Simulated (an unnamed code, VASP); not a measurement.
## Li2O in two plane-wave programs

One calculation is typed for both programs; each brings its own data sets and cutoff. How far apart do they land?

Main program and level: unnamed code; plane waves, with VASP 6.6.1 beside it; single point at PBE.

## (1) The structure

It takes space group Fm-3m (No. 225, cubic). Conventional cell: a = 4.610 Å, b = 4.610 Å, c = 4.610 Å, α = 90.00°, β = 90.00°, γ = 90.00°. O has 8 Li at 2.00 Å nearest. Nearest to Li lie 4 O at 2.00 Å. Farther neighbours and most contacts between anions are not listed.

## (2) the unnamed code: single point, PBE

The unnamed code runs on its default PAW (the set named soft_2) files.

With cell and atoms fixed, the geometry can't cause a difference; cores, projectors, grids and the points listed under the comparison can.

The input, input.yaml:

```yaml
crystal:
  lattice:
    - [-2.305, -2.305, -4.61]
    - [-2.305, -2.305, 4.61]
    - [-2.305, 4.61, 2.305]
  atoms:
    - { symbol: O, position: [0.6666666667, 0.0, 0.3333333333] }
    - { symbol: O, position: [0.5, 0.5, 0.0] }
    - { symbol: O, position: [0.0, 0.0, 0.0] }
    - { symbol: O, position: [0.8333333333, 0.5, 0.6666666667] }
    - { symbol: O, position: [0.3333333333, 0.0, 0.6666666667] }
    - { symbol: O, position: [0.1666666667, 0.5, 0.3333333333] }
    - { symbol: Li, position: [0.5416666667, 0.625, 0.3333333333] }
    - { symbol: Li, position: [0.375, 0.125, 0.0] }
    - { symbol: Li, position: [0.875, 0.625, 0.0] }
    - { symbol: Li, position: [0.7083333333, 0.125, 0.6666666667] }
    - { symbol: Li, position: [0.2083333333, 0.625, 0.6666666667] }
    - { symbol: Li, position: [0.0416666667, 0.125, 0.3333333333] }
    - { symbol: Li, position: [0.2916666667, 0.875, 0.3333333333] }
    - { symbol: Li, position: [0.125, 0.375, 0.0] }
    - { symbol: Li, position: [0.625, 0.875, 0.0] }
    - { symbol: Li, position: [0.4583333333, 0.375, 0.6666666667] }
    - { symbol: Li, position: [0.9583333333, 0.875, 0.6666666667] }
    - { symbol: Li, position: [0.7916666667, 0.375, 0.3333333333] }
hamiltonian:
  xc: pbe
  pseudopotentials: { kind: paw }
kpoints:
  mp_grid: { grid: [3, 3, 3] }
scf:
  occupations: { method: gaussian, width: 0.05 }
  n_extra_bands: 8
output:
  forces: true
  stress: true
  eigenvalues: true
```

Launch:

```sh
$ dft run input.yaml --threads 8 --pin off --max-ram 18432MiB --backend cpu --events-out ev --progress --plain --runs-dir out
```

Numbers of over 12 decimals in the logs are rounded to 6 here.

Output:

```text
scf.n_extra_bands = 8 over 36 filled bands (N_el = 72.0): the run solves 44 bands
Engine: dft, aarch64-unknown-linux-gnu
Pseudopotentials: kind: paw
Pseudopotential: O, paw, valence charge 6, recommended cutoff 420 eV (normal), O.paw
Pseudopotential: Li, paw, valence charge 3, recommended cutoff 420 eV (normal), Li.paw
Functional definition: PBE
  parameter kappa = 0.804
  parameter beta = 0.066725
  exchange = pbe_x(kappa = kappa, mu = beta*pi^2/3)
  correlation = pbe_c(beta = beta)
Crystal: 18 atoms, lattice volume = 146.958 Å³
Basis set: ecut = 420 eV, 2895 PW (Γ), exchange–correlation on 80×80×80 points (8 copies of the dense FFT grid, shifted against one another)
Bands: 44, of which v1, the nominal top of the filled ones, is band 36 counted from 1 (35 counted from 0)
Symmetry: 24 space group operations
Space group: Fm-3m (ITA 225), of the structure as read, at distance tolerance 5.3e-5 Å
k-points: 10 of 27
Non-local potential: O, projectors of the file, l = 0: 2, l = 1: 2, l = 2: 1
Non-local potential: Li, projectors of the file, l = 0: 3, l = 1: 2, l = 2: 1
PAW form: soft (Blöchl's): semilocal exchange-correlation on the pseudo side does not see the compensation charge
PAW one-centre angular grid: O, 110 points (default); XC on 64 Gauss nodes
PAW one-centre angular grid: Li, 110 points (default); XC on 64 Gauss nodes
Initial density: superposition of atomic densities (neutral atoms: chi_scale 0, normalization atom), corrected by the library's trained network
Initial wavefunctions: pseudopotential atomic-orbital guess
Functional: x = pbe(κ = 0.804, μ = 0.219515), c = pbe(β = 0.066725)
SCF iter   1: F=—  HF=-5879.173882 eV  |F-HF|=—  |Δ(HF+E_count)|=         —  Δρ=5.68e-4  dr2=1.62e-4  ethr=1.77e-3  ⟨swp⟩=11.3  Hψ=1953  notcnv=0  defer=1
preconditioner: auto → Resta (q_TF=auto, 2.422 Å⁻¹)  ε∞=3.8  [insulator: Δε(μ)=5.308 eV  Ē_g=12.654 eV  σ=0.050 eV  W_gap=1.00  n_scr=38 (ndim 8)  ℏωp=21.2 eV  f_vac=0.000  D(μ)=0.00/eV (n_scr^D=0)  ε∞_Penn≈3.8]
SCF iter   2: F=—  HF=-5879.171974 eV  |F-HF|=—  |Δ(HF+E_count)|=   1.91e-3  Δρ=2.93e-4  dr2=4.33e-5  ethr=2.25e-7  ⟨swp⟩=2.0  Hψ=878  notcnv=0  defer=1
SCF iter   3: F=—  HF=-5879.171996 eV  |F-HF|=—  |Δ(HF+E_count)|=   2.22e-5  Δρ=1.22e-4  dr2=1.28e-5  ethr=6.02e-8  ⟨swp⟩=2.0  Hψ=659  notcnv=0  defer=1
SCF iter   4: F=—  HF=-5879.171998 eV  |F-HF|=—  |Δ(HF+E_count)|=   1.74e-6  Δρ=9.02e-5  dr2=1.06e-5  ethr=1.78e-8  ⟨swp⟩=2.0  Hψ=659  notcnv=0  defer=1
SCF iter   5: F=—  HF=-5879.171996 eV  |F-HF|=—  |Δ(HF+E_count)|=   1.72e-6  Δρ=3.94e-5  dr2=2.12e-6  ethr=1.47e-8  ⟨swp⟩=2.1  Hψ=642  notcnv=0  defer=1
SCF iter   6: F=—  HF=-5879.171995 eV  |F-HF|=—  |Δ(HF+E_count)|=   3.98e-7  Δρ=1.03e-5  dr2=1.56e-7  ethr=2.94e-9  ⟨swp⟩=2.0  Hψ=583  notcnv=0  defer=1
SCF iter   7: F=-5879.171995 eV  HF=-5879.171995 eV  |F-HF|=7.84e-9  |Δ(HF+E_count)|=   3.55e-8  Δρ=2.63e-6  dr2=1.00e-8  ethr=1.39e-10  ⟨swp⟩=8.6  Hψ=1335  notcnv=0
SCF 1 converged in 7 iterations: F = -5879.171995 eV  dr2 = 1.00e-8
  greatest PAW one-centre occupation: 1.000 electrons in one spin orbital (limit 2), on the Li atom at site 17 (counted from 0), in its partial waves of l = 0
SCF converged after 7 iterations
Free energy (F): -5879.171995 eV
Harris-Foulkes:  -5879.171995 eV  (|F-HF|=7.84e-9)
Internal energy: -5879.171995 eV  (E = F + TS)
E sigma→0 (E₀):  -5879.171995 eV
Fermi energy:    5.629337 eV
--- Per-component energies (eV) ---
  E_band       = -1039.204857
  E_kinetic    = 1336.925895
  E_local      = -3399.843954  (includes V_loc(G=0)·N_el)
  E_nonlocal   = -108.414014
  E_hartree    = 1124.110656
  E_xc         = -585.640992
  E_vxc        = -749.506553  (∫ρ·V_xc dr)
  E_paw        = -1201.436239  (= ΣΔE_a)
  E_vpaw       = -366.608499  (= ΣTr[D̂ρ^β])
  E_aug_tail   = 0.015717  (compensation charges beyond the density's cutoff)
  E_ewald      = -3044.889064
  E_smearing   = -0.000000  (= −TS)
  E_closure    = -0.000000  (closes the sum)
  Σ components = -5879.171995   (vs F -5879.171995, Δ=0.00e0)
--- Forces (eV/Å), atoms counted from 1 ---
  atom   1  O      0.00000000     0.00000000     0.00000000
  atom   2  O      0.00000000     0.00000000     0.00000000
  atom   3  O     -0.00000000     0.00000000     0.00000000
  atom   4  O      0.00000000     0.00000000     0.00000000
  atom   5  O      0.00000000     0.00000000     0.00000000
  atom   6  O      0.00000000    -0.00000000    -0.00000000
  atom   7  Li     0.00000679     0.00000679     0.00000894
  atom   8  Li     0.00000679     0.00000679     0.00000894
  atom   9  Li     0.00000679     0.00000679     0.00000894
  atom  10  Li     0.00000679     0.00000679     0.00000894
  atom  11  Li     0.00000679     0.00000679     0.00000894
  atom  12  Li     0.00000679     0.00000679     0.00000894
  atom  13  Li    -0.00000679    -0.00000679    -0.00000894
  atom  14  Li    -0.00000679    -0.00000679    -0.00000894
  atom  15  Li    -0.00000679    -0.00000679    -0.00000894
  atom  16  Li    -0.00000679    -0.00000679    -0.00000894
  atom  17  Li    -0.00000679    -0.00000679    -0.00000894
  atom  18  Li    -0.00000679    -0.00000679    -0.00000894
  max |Σ_I F_I| component: 2.02e-18 eV/Å
--- Stress (GPa, compression-positive) ---
        0.846779       0.001485      -0.000473
        0.001485       0.846779      -0.000473
       -0.000473      -0.000473       0.846071
  P = ⅓ Tr σ = 0.8465 GPa (8.465 kbar)
--- Band table (eV; the first three rows and the last of 10) ---
  k-point 0: bands = [... 32 lower, 2.5251, 2.9730, 2.9730, 2.9730, 8.2852, 10.3563, 10.3563, 10.5424, ... 4 higher]
  k-point 1: bands = [... 32 lower, 2.4487, 2.6161, 2.6291, 2.9105, 8.3567, 9.0743, 10.2202, 10.5700, ... 4 higher]
  k-point 2: bands = [... 32 lower, 2.6278, 2.6278, 2.8516, 2.8516, 8.9893, 10.3563, 10.3563, 10.5424, ... 4 higher]
  k-point 9: bands = [... 32 lower, 2.6278, 2.6278, 2.6278, 2.6278, 8.7178, 8.9731, 8.9731, 10.5561, ... 4 higher]
```

Wall time 0.92 s (8 threads of Arm Neoverse V2, shared host); peak memory 0.65 GiB; 5.2 s of CPU time.

Reading the cycles: dr2 is the Hartree energy of the density residual (eV), the measure of convergence; HF is the Harris–Foulkes estimate of the energy, which meets the free energy F at convergence.

The run ends at a pressure of 0.85 GPa.

## (3) VASP: single point, PBE

The same cell, functional, mesh and smearing now go to VASP, with its own data sets and cutoff.

Lines of VASP's logs that name or quote its potential files are left out.

The input, INCAR:

```
SYSTEM = Li2O
PREC = Accurate
ENCUT = 500
EDIFF = 1E-05
NELM = 100
ISMEAR = 0
SIGMA = 0.05
LREAL = .FALSE.
ALGO = Normal
GGA = PE
NBANDS = 54
LWAVE = .FALSE.
LCHARG = .FALSE.
KPAR = 2
NCORE = 4
ICORELEVEL = 1
```

The input, POSCAR:

```
Li2O
1.0
   -2.3050000000     -2.3050000000     -4.6100000000
   -2.3050000000     -2.3050000000      4.6100000000
   -2.3050000000      4.6100000000      2.3050000000
O O Li
1 5 12
Direct
    0.6666666667      0.0000000000      0.3333333333
    0.5000000000      0.5000000000      0.0000000000
    0.0000000000      0.0000000000      0.0000000000
    0.8333333333      0.5000000000      0.6666666667
    0.3333333333      0.0000000000      0.6666666667
    0.1666666667      0.5000000000      0.3333333333
    0.5416666667      0.6250000000      0.3333333333
    0.3750000000      0.1250000000      0.0000000000
    0.8750000000      0.6250000000      0.0000000000
    0.7083333333      0.1250000000      0.6666666667
    0.2083333333      0.6250000000      0.6666666667
    0.0416666667      0.1250000000      0.3333333333
    0.2916666667      0.8750000000      0.3333333333
    0.1250000000      0.3750000000      0.0000000000
    0.6250000000      0.8750000000      0.0000000000
    0.4583333333      0.3750000000      0.6666666667
    0.9583333333      0.8750000000      0.6666666667
    0.7916666667      0.3750000000      0.3333333333
```

The input, KPOINTS:

```
Automatic mesh
0
Gamma
3 3 3
0 0 0
```

Potentials, in the order of the species: O, O and Li_sv (PBE family, release 64).

Launch:

```sh
$ mpirun -np 8 vasp_std
```

Output:

```text
[banner, memory and clock lines left out]
running    8 mpi-ranks, on    1 nodes
 distrk:  each k-point on    4 cores,    2 groups
 distr:  one band on    4 cores,    1 groups

 POSCAR found type information on POSCAR O O Li
 POSCAR found :  3 types and      18 ions
|                                                                             |
|               ----> ADVICE to this user running VASP <----                  |
|                                                                             |
|     You have a (more or less) 'large supercell' and for larger cells it     |
|     might be more efficient to use real-space projection operators.         |
|     Therefore, try LREAL= Auto in the INCAR file.                           |
|     Mind: For very accurate calculation, you might also keep the            |
|     reciprocal projection scheme (i.e. LREAL=.FALSE.).                      |
|                                                                             |

 LDA part: xc-table for (Slater+PW92), standard interpolation
 POSCAR, INCAR and KPOINTS ok, starting setup
 FFT: planning ... GRIDC
 FFT: planning ... GRID_SOFT
 FFT: planning ... GRID
 WAVECAR not read
 entering main loop
       N       E                     dE             d eps       ncg     rms          rms(c)
DAV:   1     0.624332043106E+03    0.62433E+03   -0.31549E+04  1080   0.149E+03
DAV:   2    -0.131431253082E+02   -0.63748E+03   -0.59257E+03  1200   0.412E+02
DAV:   3    -0.871455517314E+02   -0.74002E+02   -0.73488E+02  1590   0.114E+02
DAV:   4    -0.960697718142E+02   -0.89242E+01   -0.88323E+01  1660   0.381E+01
DAV:   5    -0.967451059592E+02   -0.67533E+00   -0.67516E+00  1680   0.888E+00    0.184E+01
DAV:   6    -0.857863668469E+02    0.10959E+02   -0.38243E+01  1208   0.225E+01    0.649E+00
DAV:   7    -0.860721098423E+02   -0.28574E+00   -0.53408E+00  1602   0.631E+00    0.423E+00
DAV:   8    -0.860853039949E+02   -0.13194E-01   -0.60751E-01  1328   0.368E+00    0.111E+00
DAV:   9    -0.860729413263E+02    0.12363E-01   -0.14758E-01  1400   0.133E+00    0.241E-01
DAV:  10    -0.860777327811E+02   -0.47915E-02   -0.17530E-02  1560   0.419E-01    0.887E-02
DAV:  11    -0.860779347364E+02   -0.20196E-03   -0.92336E-04  1632   0.104E-01    0.608E-02
DAV:  12    -0.860778834699E+02    0.51267E-04   -0.18442E-04  1266   0.580E-02    0.748E-03
DAV:  13    -0.860778800510E+02    0.34189E-05   -0.29392E-05  1376   0.197E-02
   1 F= -.86077880E+02 E0= -.86077880E+02  d E =-.380193E-20
```

OUTCAR, selected parts (step 3):

```text
ion  position               nearest neighbor table
   1  0.667  0.000  0.333-  15 2.00  17 2.00  12 2.00  13 2.00   7 2.00   8 2.00  18 2.00  10 2.00

  LATTYP: Found a base centered monoclinic cell.
 ALAT       =     5.6460738571
 B/A-ratio  =     1.7320508076
 C/A-ratio  =     1.0000000000
 COS(beta)  =    -0.3333333333

 Subroutine GETGRP returns: Found  4 space group operations
 (whereof  2 operations were pure point group operations)

The static configuration has the point symmetry C_2 .
 The point group associated with its full space group is C_2h.

 Found     10 irreducible k-points:

   k-points           NKPTS =     10   k-points in BZ     NKDIM =     10   number of bands    NBANDS=     54

   dimension x,y,z NGX =    42 NGY =   42 NGZ =   42
   dimension x,y,z NGXF=    84 NGYF=   84 NGZF=   84

   ENCUT  =  500.0 eV  36.75 Ry    6.06 a.u.  10.29 10.29 10.29*2*pi/ulx,y,z

   NELECT =      72.0000    total number of electrons

 k-points in reciprocal lattice and weights: Automatic mesh
   0.00000000  0.00000000  0.00000000       0.037
   0.33333333  0.00000000 -0.00000000       0.148
   0.00000000  0.33333333  0.00000000       0.074
   0.33333333  0.33333333  0.00000000       0.148
  -0.33333333  0.33333333  0.00000000       0.148
   0.00000000  0.00000000  0.33333333       0.074
   0.33333333  0.00000000  0.33333333       0.074
   0.00000000  0.33333333  0.33333333       0.148
   0.33333333  0.33333333  0.33333333       0.074
   0.33333333 -0.33333333  0.33333333       0.074

 the core state eigenenergies are
   1-  1s   -501.5736
   2-  1s   -501.5735
   3-  1s   -501.5735
   4-  1s   -501.5735
   5-  1s   -501.5735
   6-  1s   -501.5734
   7-
   8-
   9-
  10-
  11-
  12-
  13-
  14-
  15-
  16-
  17-
  18-

 E-fermi :   1.6954

 k-point     1 :       0.0000    0.0000    0.0000
  band No.  band energies     occupation
    ...
     32       0.9256      2.00000
     33       0.9256      2.00000
     34       1.3743      2.00000
     35       1.3743      2.00000
     36       1.3743      2.00000
     37       6.7047      0.00000
     38       8.7414      0.00000
     39       8.7414      0.00000
     40       8.9280      0.00000
     41       8.9280      0.00000
    ...

 k-point     2 :       0.3333    0.0000   -0.0000
  band No.  band energies     occupation
    ...
     32       0.5167      2.00000
     33       0.6753      2.00000
     34       0.8682      2.00000
     35       1.0342      2.00000
     36       1.2539      2.00000
     37       7.5187      0.00000
     38       8.2448      0.00000
     39       8.3825      0.00000
     40       8.6993      0.00000
     41       8.8399      0.00000
    ...

 k-point     3 :       0.0000    0.3333    0.0000
  band No.  band energies     occupation
    ...
     32       0.5333      2.00000
     33       1.0284      2.00000
     34       1.0285      2.00000
     35       1.2521      2.00000
     36       1.2521      2.00000
     37       7.4018      0.00000
     38       8.7414      0.00000
     39       8.7414      0.00000
     40       8.9280      0.00000
     41       8.9280      0.00000
    ...

  Total        0.6152361      0.6152361      0.6152196      0.0022087     -0.0009993     -0.0009993
  in kB        6.7074637      6.7074637      6.7072842      0.0240802     -0.0108943     -0.0108945
  external PRESSURE =       6.7074039 kB  Pullay stress =       0.0000000 kB

  energy-cutoff  :      500.00
  volume of cell :      146.96
      direct lattice vectors                 reciprocal lattice vectors
    -2.305000000 -2.305000000 -4.610000000    -0.180766450 -0.036153290 -0.108459870
    -2.305000000 -2.305000000  4.610000000    -0.108459870 -0.108459870  0.108459870
    -2.305000000  4.610000000  2.305000000    -0.144613160  0.144613160  0.000000000

 POSITION                                       TOTAL-FORCE (eV/Angst)
 -----------------------------------------------------------------------------------
     -2.30500     -0.00000     -2.30500        -0.000000     -0.000000      0.000000
     -2.30500     -2.30500      0.00000         0.000018     -0.000018      0.000000
      0.00000      0.00000      0.00000         0.000046     -0.000046      0.000000
     -4.61000      0.00000      0.00000        -0.000018      0.000018      0.000000
     -2.30500      2.30500      0.00000        -0.000046      0.000046      0.000000
     -2.30500     -0.00000      2.30500        -0.000000     -0.000000      0.000000
     -3.45750     -1.15250      1.15250         0.000444      0.000444     -0.000557
     -1.15250     -1.15250     -1.15250         0.000482      0.000483     -0.000606
     -3.45750     -3.45750     -1.15250         0.000538      0.000455     -0.000576
     -3.45750      1.15250     -1.15250         0.000483      0.000482     -0.000606
     -3.45750      1.15250      3.45750         0.000455      0.000538     -0.000576
     -1.15250      1.15250      1.15250         0.000522      0.000522     -0.000552
     -3.45750     -1.15250      3.45750        -0.000522     -0.000522      0.000552
     -1.15250     -1.15250      1.15250        -0.000455     -0.000538      0.000576
     -3.45750     -3.45750      1.15250        -0.000483     -0.000482      0.000606
     -3.45750      1.15250      1.15250        -0.000538     -0.000455      0.000576
     -5.76250     -1.15250      1.15250        -0.000482     -0.000483      0.000606
     -3.45750     -1.15250     -1.15250        -0.000444     -0.000444      0.000557
 -----------------------------------------------------------------------------------
    total drift:                                0.000000     -0.000002     -0.000001

  FREE ENERGIE OF THE ION-ELECTRON SYSTEM (eV)
  ---------------------------------------------------
  free  energy   TOTEN  =       -86.0778800510 eV

  energy  without entropy=      -86.0778800510  energy(sigma->0) =      -86.07788005

[... 3 further parts left out ...]
```

The run ends at a pressure of 0.67 GPa, with forces up to 9.2e-4 eV/Å.

## (4) Comparison

Known differences besides the PAW data sets themselves: the cutoff is 420 eV in the unnamed code and 500 eV in VASP; VASP leaves aspherical gradient terms in its spheres out (LASPH is not set), the unnamed code keeps them. Total energies have different zeros and are not compared.

The two programs side by side:

```csv
quantity,unnamed code,VASP,difference
pressure (GPa),0.85,0.67,+0.18
gap on the k mesh (eV),5.312,5.330,-0.018
```

The unnamed code's pressure holds a Pulay correction of 0.49 GPa; VASP's holds none.

## (5) Results

| Item | Value |
| --- | --- |
| difference in gap on the k mesh (single point, PBE) | -0.018 eV |

In words: The difference in gap on the k mesh is -0.018 eV (single point, PBE), within the 0.08 eV picked in this series as the mark of a large difference. How closely two codes agree says nothing of how well the functional describes the real material.

[Lines on the potential files, build, host, timing and source positions are cut from VASP's logs without a mark.]

[Logs are printed without paths, hosts, clocks, repeated set-up lines and the standing remarks that a program may print on its own settings, such as how far it seeks lower states.]

[Hosts, paths, dates, database ids (printed as entryN), source tags and the programs' standing remarks are cut or masked in the printed files.]
